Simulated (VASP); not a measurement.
# NaSe (P6_3/mmc) in VASP: a series of runs, part 2 of 2

VASP 6.6.1. Earlier steps stand in the parts before.

## Step 3: Relaxation of cell and atoms, PBEsol

This run uses another cell than the first one, of 25.17 Å³/atom.

The input, INCAR:

```
SYSTEM = NaSe
PREC = Accurate
ENCUT = 600
EDIFF = 1E-7
ISMEAR = 1
SIGMA = 0.02
LREAL = .FALSE.
LASPH = .TRUE.
NELM = 100
ALGO = Normal
ISIF = 3
LWAVE = .FALSE.
LCHARG = .FALSE.
GGA = PS
IBRION = 2
NSW = 80
EDIFFG = -0.02
```

The input, KPOINTS:

```
Automatic mesh
0
G
  6 6 2
  0 0 0
```

The input, POSCAR:

```
NaSe
1.0
    4.6485298700      0.0000000000      0.0000000000
   -2.3242649300      4.0257449600      0.0000000000
    0.0000000000      0.0000000000     10.7614493600
Na Se
4 4
Direct
    0.0000000000      0.0000000000      0.0000000000
    0.0000000000      0.0000000000      0.5000000000
    0.3333333291      0.6666666683      0.2500000000
    0.6666666696      0.3333333292      0.7500000000
    0.3333333291      0.6666666683      0.6363622502
    0.6666666696      0.3333333292      0.1363622502
    0.6666666696      0.3333333292      0.3636377498
    0.3333333291      0.6666666683      0.8636377498
```

Potentials or basis: VASP PAW PBE potentials, release 64 (Na_pv, Se).

Started as:

```console
cat potpaw_PBE.64/Na_pv/POTCAR potpaw_PBE.64/Se/POTCAR > POTCAR
mpirun -np 1 vasp_std > vasp.out
```

OUTCAR:

```text
SYSTEM = NaSe
   PREC = Accurate
   ENCUT = 600
   EDIFF = 1E-7
   ISMEAR = 1
   LREAL = .FALSE.
   LASPH = .TRUE.
   NELM = 100
   ISIF = 3
   GGA = PS
   IBRION = 2
   NSW = 80
   EDIFFG = -0.02

 ion  position               nearest neighbor table
   1  0.000  0.000  0.000-
   2  0.000  0.000  0.500-
   3  0.333  0.667  0.250-
   4  0.667  0.333  0.750-
   5  0.333  0.667  0.636-   8 2.45
   6  0.667  0.333  0.136-   7 2.45
   7  0.667  0.333  0.364-   6 2.45
   8  0.333  0.667  0.864-   5 2.45

  LATTYP: Found a hexagonal cell.
 ALAT       =     4.6485298700
 C/A-ratio  =     2.3150220954

  Lattice vectors:

 A1 = (   4.6485298700,   0.0000000000,   0.0000000000)
 A2 = (  -2.3242649300,   4.0257449600,   0.0000000000)
 A3 = (   0.0000000000,   0.0000000000,  10.7614493600)

Analysis of symmetry for initial positions (statically):
=====================================================================
 Subroutine PRICEL returns:
 Original cell was already a primitive cell.

 Routine SETGRP: Setting up the symmetry group for a
 hexagonal supercell.

 Subroutine GETGRP returns: Found 24 space group operations
 (whereof 12 operations were pure point group operations)
 out of a pool of 24 trial point group operations.

The static configuration has the point symmetry D_3d.
 The point group associated with its full space group is D_6h.

Analysis of symmetry for dynamics (positions and initial velocities):
=====================================================================
 Subroutine PRICEL returns:
 Original cell was already a primitive cell.

 Routine SETGRP: Setting up the symmetry group for a
 hexagonal supercell.

 Subroutine GETGRP returns: Found 24 space group operations
 (whereof 12 operations were pure point group operations)
 out of a pool of 24 trial point group operations.

The dynamic configuration has the point symmetry D_3d.
 The point group associated with its full space group is D_6h.

[... 106 lines left out ...]
   ISYM   =      2    0-nonsym 1-usesym 2-fastsym
   POTIM  = 0.5000    time-step for ionic-motion
   TEBEG  =    0.0;   TEEND  =   0.0 temperature during run
   PSTRESS=    0.0 pullay stress
   NELECT =      52.0000    total number of electrons
   NUPDOWN=      -1.0000    fix difference up-down
   EMIN   =  10.00;   EMAX   =-10.00  energy-range for DOS
   EFERMI =   0.00;   METHOD = LEGACY
   ISMEAR =     1;   SIGMA  =   0.02  broadening in eV -4-tet -1-fermi 0-gaus
   EFERMI_NEDOS =   21; number of points for ismear=-14 and -15
   IALGO  =     38    algorithm
   IMIX   =      4    mixing-type and parameters
     AMIX     =   0.40;   BMIX     =  1.00
     AMIX_MAG =   1.60;   BMIX_MAG =  1.00
  volume/ion in A,a.u.               =      25.17       169.88
  Fermi-wavevector in a.u.,A,eV,Ry     =   1.042474  1.969989 14.786148  1.086751
  Thomas-Fermi vector in A             =   2.177140
   LORBIT       =      0    0 simple, 1 ext, 2 COOP (PROOUT), +10 PAW based schemes
   GGA     = PS    functional components
   LHFCALC =     F    Hartree Fock is set to
   AEXX    =    0.0000 exact exchange contribution
   IVDW    =     0    specifies the selected vdW correction
   LEPSILON=     F    determine dielectric tensor
   LRPA    =     F    only Hartree local field effects (RPA)
 conjugate gradient relaxation of ions
 non-spin polarized calculation
 Methfessel and Paxton  Order N= 1 SIGMA  =   0.02
  energy-cutoff  :      600.00
  volume of cell :      201.39
 maximum number of plane-waves:      6775
 NGX is ok and might be reduce to    40
   NGX = 19   NGY = 19   NGZ = 43

--------------------------------------- Ionic step        1  -------------------------------------------

 number of electron      52.0000007 magnetization

 Free energy of the ion-electron system (eV)
  ---------------------------------------------------
  ext. energy  EPLUGINS =         0.00000000
  ---------------------------------------------------
  free energy    TOTEN  =       -27.41840298 eV

  energy without entropy =      -27.41855702  energy(sigma->0) =      -27.41845433

------------------------ aborting loop because EDIFF is reached ----------------------------------------

  FORCE on cell =-STRESS in cart. coord.  units (eV):
  Direction    XX          YY          ZZ          XY          YZ          ZX
  --------------------------------------------------------------------------------------
  -------------------------------------------------------------------------------------
  Total        0.0010158      0.0010158     -0.4805104      0.0000000     -0.0000000      0.0000000
  in kB        0.0080818      0.0080818     -3.8227926      0.0000000     -0.0000000      0.0000000
  external PRESSURE =      -1.2688764 kB  Pullay stress =       0.0000000 kB
[... 197 lines left out ...]
--------------------------------------- Ionic step        6  -------------------------------------------

 number of electron      51.9999990 magnetization

 Free energy of the ion-electron system (eV)
  ---------------------------------------------------
  ext. energy  EPLUGINS =         0.00000000
  ---------------------------------------------------
  free energy    TOTEN  =       -27.42986242 eV

  energy without entropy =      -27.43000488  energy(sigma->0) =      -27.42990991

 E-fermi :   1.5724     XC(G=0):  -8.4192

 val. band max:        1.5598144733   @ k =   0.0000   0.0000   0.0000
 cond. band min:       1.9933120506   @ k =   0.0000   0.0000   0.0000
 fundamental gap:      0.4334975772
 Fermi energy:         1.5723630884

 k-point     1 :       0.0000    0.0000    0.0000
  band No.  band energies     occupation
      1     -21.6760      2.00000
      2     -21.6760      2.00000
      3     -21.6759      2.00000
      4     -21.6759      2.00000
      5     -21.6696      2.00000
      6     -21.6681      2.00000
[... 500 lines left out ...]
  FREE ENERGIE OF THE ION-ELECTRON SYSTEM (eV)
  ---------------------------------------------------
  free  energy   TOTEN  =       -27.4298624231 eV

  energy  without entropy=      -27.4300048837  energy(sigma->0) =      -27.42990991

 reached required accuracy - stopping structural energy minimisation
```

OSZICAR:

```text
N       E                     dE             d eps       ncg     rms          rms(c)
DAV:   1     0.513341128211E+03    0.51334E+03   -0.26496E+04   892   0.183E+03
DAV:   2     0.348993543221E+02   -0.47844E+03   -0.46762E+03   898   0.449E+02
DAV:   3    -0.254696653296E+02   -0.60369E+02   -0.59246E+02  1128   0.157E+02
DAV:   4    -0.280089542103E+02   -0.25393E+01   -0.25281E+01   938   0.302E+01
[... 52 lines left out ...]
DAV:   2    -0.274300726385E+02    0.38806E-03   -0.86764E-04  1008   0.253E-01    0.102E-01
DAV:   3    -0.274298691482E+02    0.20349E-03   -0.30605E-04  1095   0.156E-01    0.199E-02
DAV:   4    -0.274298632598E+02    0.58884E-05   -0.15191E-05  1023   0.386E-02    0.942E-03
DAV:   5    -0.274298623630E+02    0.89685E-06   -0.24637E-06  1064   0.150E-02    0.152E-03
DAV:   6    -0.274298624231E+02   -0.60127E-07   -0.92234E-08   574   0.351E-03
   6 F= -.27429862E+02 E0= -.27429910E+02  d E =-.145847E-02
```

It took 7.3 min on 1 thread of Oxide Virtual Turin-like, shared host; peak memory 0.4 GiB.

What came out:

```yaml
Free_energy: -27.4299 eV
Relaxed_volume: 24.73 Å³/atom
Relaxed_cell: a = 4.652 Å, b = 4.652 Å, c = 10.553 Å, α = 90.00°, β = 90.00°, γ = 120.00°
Space_group_after_relaxing_to_0.1_Å: P6_3/mmc (No. 194)
Energy_gained_by_relaxing: 1.4 meV/atom
Ionic_steps: 6
Pressure_after_relaxing: 0.1 GPa
Largest_force_after_relaxing: 0.004 eV/Å
Band_gap_on_the_k_mesh: 0.43 eV
```

Forces in eV/Å, atoms in the order of the input:
```
Na   0.000  0.000  0.000
Na   0.000  0.000  0.000
Na   0.000  0.000  0.000
Na   0.000  0.000  0.000
Se   0.000  0.000 -0.004
Se   0.000  0.000 -0.004
Se   0.000  0.000  0.004
Se   0.000  0.000  0.004
```

The path:
| step | energy change (eV) | largest force (eV/Å) | pressure (GPa) | volume (Å³) |
| --- | --- | --- | --- | --- |
| 1 | 0.0000 | 0.1169 | -0.13 | 201.39 |
| 2 | -0.0036 | 0.0767 | -0.13 | 200.81 |
| 3 | -0.0096 | 0.0399 | -0.09 | 199.06 |
| 4 | -0.0100 | 0.0754 | -0.08 | 198.52 |
| 5 | -0.0113 | 0.0320 | 0.16 | 197.58 |
| 6 | -0.0115 | 0.0044 | 0.10 | 197.81 |

Final structure:
```
Na Se
1.0
     4.65225    0.00000    0.00000
    -2.32612    4.02896    0.00000
     0.00000    0.00000   10.55347
Na Se
4 4
Direct
  0.00000 0.00000 0.00000
  0.00000 0.00000 0.50000
  0.33333 0.66667 0.25000
  0.66667 0.33333 0.75000
  0.33333 0.66667 0.63367
  0.66667 0.33333 0.13367
  0.66667 0.33333 0.36633
  0.33333 0.66667 0.86633
```

Caveat: semilocal functionals underestimate gaps, and a narrow one can read as zero; the PAW data sets were made with another functional, which shifts forces and pressure a little. A k mesh can miss the band edges.
